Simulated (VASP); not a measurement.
# Fe3Ge (Fm-3m) in VASP: single point with r2SCAN

Aim: the single point of Fe3Ge with r2SCAN.

Everything below comes from runs of VASP 6.6.1. Logs are shortened: lines on timing, memory, paths and dates and some standing lists are left out, and cuts for length are marked.

### Step 1. The cell of the first run

The structure is cubic, space group Fm-3m (No. 225). The conventional cell has a = 5.751 Å, b = 5.751 Å, c = 5.751 Å, α = 90.00°, β = 90.00°, γ = 90.00°. Ge (site symmetry m-3m) has 14 Fe at 2.49 to 2.88 Å within 3.3 Å. Fe (site symmetry -43m) has 4 Ge at 2.49 Å and 10 Fe at 2.49 to 2.88 Å within 3.3 Å. Fe (site symmetry m-3m) has 8 Fe at 2.49 Å and 6 Ge at 2.88 Å within 3.3 Å.

### Step 2. Single point, r2SCAN, collinear spin, ferromagnetic start

POSCAR reads:

```
Fe3Ge
1.0
    0.0000000000      2.8755854299      2.8755854299
    2.8755854299      0.0000000000      2.8755854299
    2.8755854299      2.8755854299      0.0000000000
Ge Fe
1 3
Direct
    0.0000000000      0.0000000000      0.0000000000
    0.7500000000      0.7500000000      0.7500000000
    0.2500000000      0.2500000000      0.2500000000
    0.5000000000      0.5000000000      0.5000000000
```

INCAR.step1 reads:

```
  PREC = Accurate
  ENCUT = 520
  ISMEAR = -1
  SIGMA = 0.05
  LREAL = F
  LASPH = T
  NELM = 150
  ISPIN = 2
  MAGMOM = 0 3 3 3
  LMAXMIX = 4
  NBANDS = 31
  GGA = PE
  ALGO = Normal
  EDIFF = 1E-4
  LWAVE = T
  LCHARG = F
```

INCAR.step2 reads:

```
  PREC = Accurate
  ENCUT = 520
  EDIFF = 1E-7
  ISMEAR = -1
  SIGMA = 0.05
  LREAL = F
  LASPH = T
  NELM = 150
  ALGO = Normal
  ISIF = 2
  LWAVE = F
  LCHARG = F
  ISPIN = 2
  MAGMOM = 0 3 3 3
  LORBIT = 11
  LMAXMIX = 4
  METAGGA = R2SCAN
  LMIXTAU = T
  NBANDS = 31
  ISTART = 1
```

KPOINTS reads:

```
Automatic mesh
0
Gamma
  10 10 10
```

Potentials or basis: VASP PAW PBE potentials, release 64 (Ge_d, Fe).

Command:

```
cat potpaw_PBE.64/Ge_d/POTCAR potpaw_PBE.64/Fe/POTCAR > POTCAR
cp INCAR.step1 INCAR
mpirun -np 1 vasp_std > vasp.out
cp INCAR.step2 INCAR
mpirun -np 1 vasp_std > vasp.out
```

OUTCAR:

```text
PREC = Accurate
   ENCUT = 520
   EDIFF = 1E-7
   ISMEAR = -1
   LREAL = F
   LASPH = T
   NELM = 150
   ISIF = 2
   ISPIN = 2
   LORBIT = 11
   METAGGA = R2SCAN
   ISTART = 1

 ion  position               nearest neighbor table
   1  0.000  0.000  0.000-   2 2.49   3 2.49   2 2.49   2 2.49   2 2.49   3 2.49   3 2.49   3 2.49
                             4 2.88   4 2.88   4 2.88   4 2.88   4 2.88   4 2.88
   2  0.750  0.750  0.750-   1 2.49   4 2.49   4 2.49   4 2.49   4 2.49   1 2.49   1 2.49   1 2.49
                             3 2.88   3 2.88   3 2.88   3 2.88   3 2.88   3 2.88
   3  0.250  0.250  0.250-   1 2.49   4 2.49   1 2.49   1 2.49   1 2.49   4 2.49   4 2.49   4 2.49
                             2 2.88   2 2.88   2 2.88   2 2.88   2 2.88   2 2.88
   4  0.500  0.500  0.500-   2 2.49   3 2.49   3 2.49   3 2.49   3 2.49   2 2.49   2 2.49   2 2.49
                             1 2.88   1 2.88   1 2.88   1 2.88   1 2.88   1 2.88

  LATTYP: Found a face centered cubic cell.
 ALAT       =     5.7511708598

  Lattice vectors:

 A1 = (   0.0000000000,   2.8755854299,   2.8755854299)
 A2 = (   2.8755854299,   0.0000000000,   2.8755854299)
 A3 = (   2.8755854299,   2.8755854299,   0.0000000000)

Analysis of symmetry for initial positions (statically):
=====================================================================
 Subroutine PRICEL returns:
 Original cell was already a primitive cell.

 Routine SETGRP: Setting up the symmetry group for a
 face centered cubic supercell.

 Subroutine GETGRP returns: Found 48 space group operations
 (whereof 48 operations were pure point group operations)
 out of a pool of 48 trial point group operations.

The static configuration has the point symmetry O_h .

Analysis of symmetry for dynamics (positions and initial velocities):
=====================================================================
 Subroutine PRICEL returns:
 Original cell was already a primitive cell.

 Routine SETGRP: Setting up the symmetry group for a
 face centered cubic supercell.

 Subroutine GETGRP returns: Found 48 space group operations
 (whereof 48 operations were pure point group operations)
 out of a pool of 48 trial point group operations.

The dynamic configuration has the point symmetry O_h .

Analysis of structural, dynamic, and magnetic symmetry:
=====================================================================
 Subroutine PRICEL returns:
 Original cell was already a primitive cell.

 Routine SETGRP: Setting up the symmetry group for a
 face centered cubic supercell.

 Subroutine GETGRP returns: Found 48 space group operations
 (whereof 48 operations were pure point group operations)
 out of a pool of 48 trial point group operations.

The overall configuration has the point symmetry O_h .

 Subroutine INISYM returns: Found 48 space group operations
 (whereof 48 operations are pure point group operations),
 and found     1 'primitive' translations

----------------------------------------------------------------------------------------

                                     Primitive cell

  volume of cell :      47.5564

  direct lattice vectors                    reciprocal lattice vectors
     0.000000000  2.875585430  2.875585430    -0.173877637  0.173877637  0.173877637
     2.875585430  0.000000000  2.875585430     0.173877637 -0.173877637  0.173877637
     2.875585430  2.875585430  0.000000000     0.173877637  0.173877637 -0.173877637

  length of vectors
     4.066691915  4.066691915  4.066691915     0.301164902  0.301164902  0.301164902

  position of ions in fractional coordinates (direct lattice)
     0.000000000  0.000000000  0.000000000
     0.750000000  0.750000000  0.750000000
     0.250000000  0.250000000  0.250000000
     0.500000000  0.500000000  0.500000000

  ion indices of the primitive-cell ions
   primitive index   ion index
                 1           1
                 2           2
                 3           3
                 4           4

----------------------------------------------------------------------------------------

 KPOINTS: Automatic mesh

Automatic generation of k-mesh.
 Grid dimensions read from file:
 generate k-points for:   10   10   10

 Generating k-lattice:

  Cartesian coordinates                     Fractional coordinates (reciprocal lattice)
    -0.017387764  0.017387764  0.017387764     0.100000000  0.000000000  0.000000000
     0.017387764 -0.017387764  0.017387764     0.000000000  0.100000000  0.000000000
     0.017387764  0.017387764 -0.017387764     0.000000000  0.000000000  0.100000000

  Length of vectors
     0.030116490  0.030116490  0.030116490

  Shift w.r.t. Gamma in fractional coordinates (k-lattice)
     0.000000000  0.000000000  0.000000000

 Subroutine IBZKPT returns following result:
 ===========================================

 Found     47 irreducible k-points:

 Following reciprocal coordinates:
            Coordinates               Weight
  0.000000  0.000000  0.000000      1.000000
  0.100000  0.000000  0.000000      8.000000
  0.200000  0.000000  0.000000      8.000000
  0.300000  0.000000  0.000000      8.000000
  0.400000  0.000000  0.000000      8.000000
  0.500000  0.000000  0.000000      4.000000
[... 16 lines left out ...]
  0.300000  0.300000  0.000000      6.000000
  0.400000  0.300000  0.000000     24.000000
 [... further k-points ...]
   k-points           NKPTS =     47   k-points in BZ     NKDIM =     47   number of bands    NBANDS=     31
   number of dos      NEDOS =    301   number of ions     NIONS =      4
   total plane-waves  NPLWV =  27000
   dimension x,y,z NGX =    30 NGY =   30 NGZ =   30
   dimension x,y,z NGXF=    60 NGYF=   60 NGZF=   60
   ions per type =               1   3
   NGX,Y,Z   is equivalent  to a cutoff of  12.26, 12.26, 12.26 a.u.
   NGXF,Y,Z  is equivalent  to a cutoff of  24.53, 24.53, 24.53 a.u.
 SYSTEM =  unknown system
   PREC   = accura    normal or accurate (medium, high low for compatibility)
   ISTART =      1    job   : 0-new  1-cont  2-samecut
   ICHARG =      0    charge: 1-file 2-atom 10-const
   ISPIN  =      2    spin polarized calculation?
   LNONCOLLINEAR =      F non collinear calculations
   LSORBIT =      F    spin-orbit coupling
   LASPH  =      T    aspherical Exc in radial PAW
   ENCUT  =  520.0 eV  38.22 Ry    6.18 a.u.   7.56  7.56  7.56*2*pi/ulx,y,z
   NELM   =    150;   NELMIN=  2; NELMDL=  0     # of ELM steps
   EDIFF  = 0.1E-06   stopping-criterion for ELM
   LREAL  =      F    real-space projection
   EDIFFG = 0.1E-05   stopping-criterion for IOM
   NSW    =      0    number of steps for IOM
   IBRION =     -1    ionic relax: 0-MD 1-quasi-New 2-CG
   NFREE  =      0    steps in history (QN), initial steepest desc. (CG)
   ISIF   =      2    stress and relaxation
   ISYM   =      2    0-nonsym 1-usesym 2-fastsym
   POTIM  = 0.5000    time-step for ionic-motion
   TEBEG  =    0.0;   TEEND  =   0.0 temperature during run
   PSTRESS=    0.0 pullay stress
   NELECT =      38.0000    total number of electrons
   NUPDOWN=      -1.0000    fix difference up-down
   EMIN   =  10.00;   EMAX   =-10.00  energy-range for DOS
   EFERMI =   0.00;   METHOD = LEGACY
   ISMEAR =    -1;   SIGMA  =   0.05  broadening in eV -4-tet -1-fermi 0-gaus
   EFERMI_NEDOS =   21; number of points for ismear=-14 and -15
   IALGO  =     38    algorithm
   IMIX   =      4    mixing-type and parameters
     AMIX     =   0.40;   BMIX     =  1.00
     AMIX_MAG =   1.60;   BMIX_MAG =  1.00
  volume/ion in A,a.u.               =      11.89        80.23
  Fermi-wavevector in a.u.,A,eV,Ry     =   1.519147  2.870771 31.399622  2.307807
  Thomas-Fermi vector in A             =   2.628172
   LORBIT       =     11    0 simple, 1 ext, 2 COOP (PROOUT), +10 PAW based schemes
   METAGGA = R2SCAN    functional components
   LHFCALC =     F    Hartree Fock is set to
   AEXX    =    0.0000 exact exchange contribution
   IVDW    =     0    specifies the selected vdW correction
   LEPSILON=     F    determine dielectric tensor
   LRPA    =     F    only Hartree local field effects (RPA)
 spin polarized calculation
  energy-cutoff  :      520.00
  volume of cell :       47.56
 maximum number of plane-waves:      1298
   NGX = 15   NGY = 15   NGZ = 15

 number of electron      38.0000013 magnetization       7.1515650

 Free energy of the ion-electron system (eV)
  ---------------------------------------------------
  ext. energy  EPLUGINS =         0.00000000
  ---------------------------------------------------
  free energy    TOTEN  =       -57.06656739 eV

  energy without entropy =      -57.03985440  energy(sigma->0) =      -57.05321090

 E-fermi :   7.4667     XC(G=0): -14.3348

 val. band max:        7.4608896137   @ k =  -0.4000   0.3000   0.0000
 cond. band min:       7.4711297443   @ k =   0.5000   0.3000   0.1000
 fundamental gap:      0.0102401306
 Fermi energy:         7.4666879094

 spin component 1

 k-point     1 :       0.0000    0.0000    0.0000
  band No.  band energies     occupation
      1     -17.9408      1.00000
      2     -17.9408      1.00000
      3     -17.9408      1.00000
      4     -17.9072      1.00000
      5     -17.9072      1.00000
      6      -5.0252      1.00000
[... 805 lines left out ...]
     30      20.5462      0.00000
     31      21.2877      0.00000

 [... further k-points ...]

 spin component 2

 k-point     1 :       0.0000    0.0000    0.0000
  band No.  band energies     occupation
      1     -17.9453      1.00000
      2     -17.9453      1.00000
      3     -17.9453      1.00000
      4     -17.9285      1.00000
      5     -17.9285      1.00000
      6      -5.3443      1.00000
[... 805 lines left out ...]
     30      21.1323      0.00000
     31      22.0516      0.00000

 [... further k-points ...]

------------------------ aborting loop because EDIFF is reached ----------------------------------------

  FORCE on cell =-STRESS in cart. coord.  units (eV):
  Direction    XX          YY          ZZ          XY          YZ          ZX
  --------------------------------------------------------------------------------------
  -------------------------------------------------------------------------------------
  Total        0.0096699      0.0096699      0.0096699     -0.0000000     -0.0000000      0.0000000
  in kB        0.3257797      0.3257797      0.3257797     -0.0000000     -0.0000000      0.0000000
  external PRESSURE =       0.3257797 kB  Pullay stress =       0.0000000 kB

 VOLUME and BASIS-vectors are now :
 -----------------------------------------------------------------------------
  energy-cutoff  :      520.00
  volume of cell :       47.56
      direct lattice vectors                 reciprocal lattice vectors
     0.000000000  2.875585430  2.875585430    -0.173877637  0.173877637  0.173877637
     2.875585430  0.000000000  2.875585430     0.173877637 -0.173877637  0.173877637
     2.875585430  2.875585430  0.000000000     0.173877637  0.173877637 -0.173877637

 POSITION                                       TOTAL-FORCE (eV/Angst)
 -----------------------------------------------------------------------------------
      0.00000      0.00000      0.00000         0.000000      0.000000     -0.000000
      4.31338      4.31338      4.31338        -0.000000     -0.000000      0.000000
      1.43779      1.43779      1.43779         0.000000     -0.000000      0.000000
      2.87559      2.87559      2.87559         0.000000      0.000000     -0.000000
 -----------------------------------------------------------------------------------
    total drift:                                0.000000     -0.000000     -0.000000

  FREE ENERGIE OF THE ION-ELECTRON SYSTEM (eV)
  ---------------------------------------------------
  free  energy   TOTEN  =       -57.0665673935 eV

  energy  without entropy=      -57.0398544044  energy(sigma->0) =      -57.05321090

 total charge

# of ion       s       p       d       tot
------------------------------------------
    1        1.045   1.340  10.125  12.510
    2        0.425   0.548   6.332   7.305
    3        0.425   0.548   6.332   7.305
    4        0.452   0.528   6.249   7.229
--------------------------------------------------
tot          2.347   2.964  29.038  34.349

 magnetization (x)

# of ion       s       p       d       tot
------------------------------------------
    1        0.008  -0.084  -0.020  -0.096
    2        0.007  -0.036   2.394   2.366
    3        0.007  -0.036   2.394   2.366
    4       -0.014  -0.048   2.724   2.661
--------------------------------------------------
tot          0.009  -0.204   7.492   7.297
```

Run time: 4.9 min. Hardware: 1 thread of Intel Xeon 6975P-C (Granite Rapids), shared host; peak memory 0.26 GiB.

What came out:

```
Free energy                                           : -57.0666 eV
Pressure                                              : 0.0 GPa
Net moment                                            : 7.15 μB per cell
Site moments                                          : Ge -0.10; Fe +2.37, +2.66 (each value once) μB
Valence electrons inside the program's atomic spheres : Ge 12.51; Fe 7.30, 7.23 (each value once)
```

Caveat: the PAW data sets were made with another functional, which shifts forces and pressure a little.
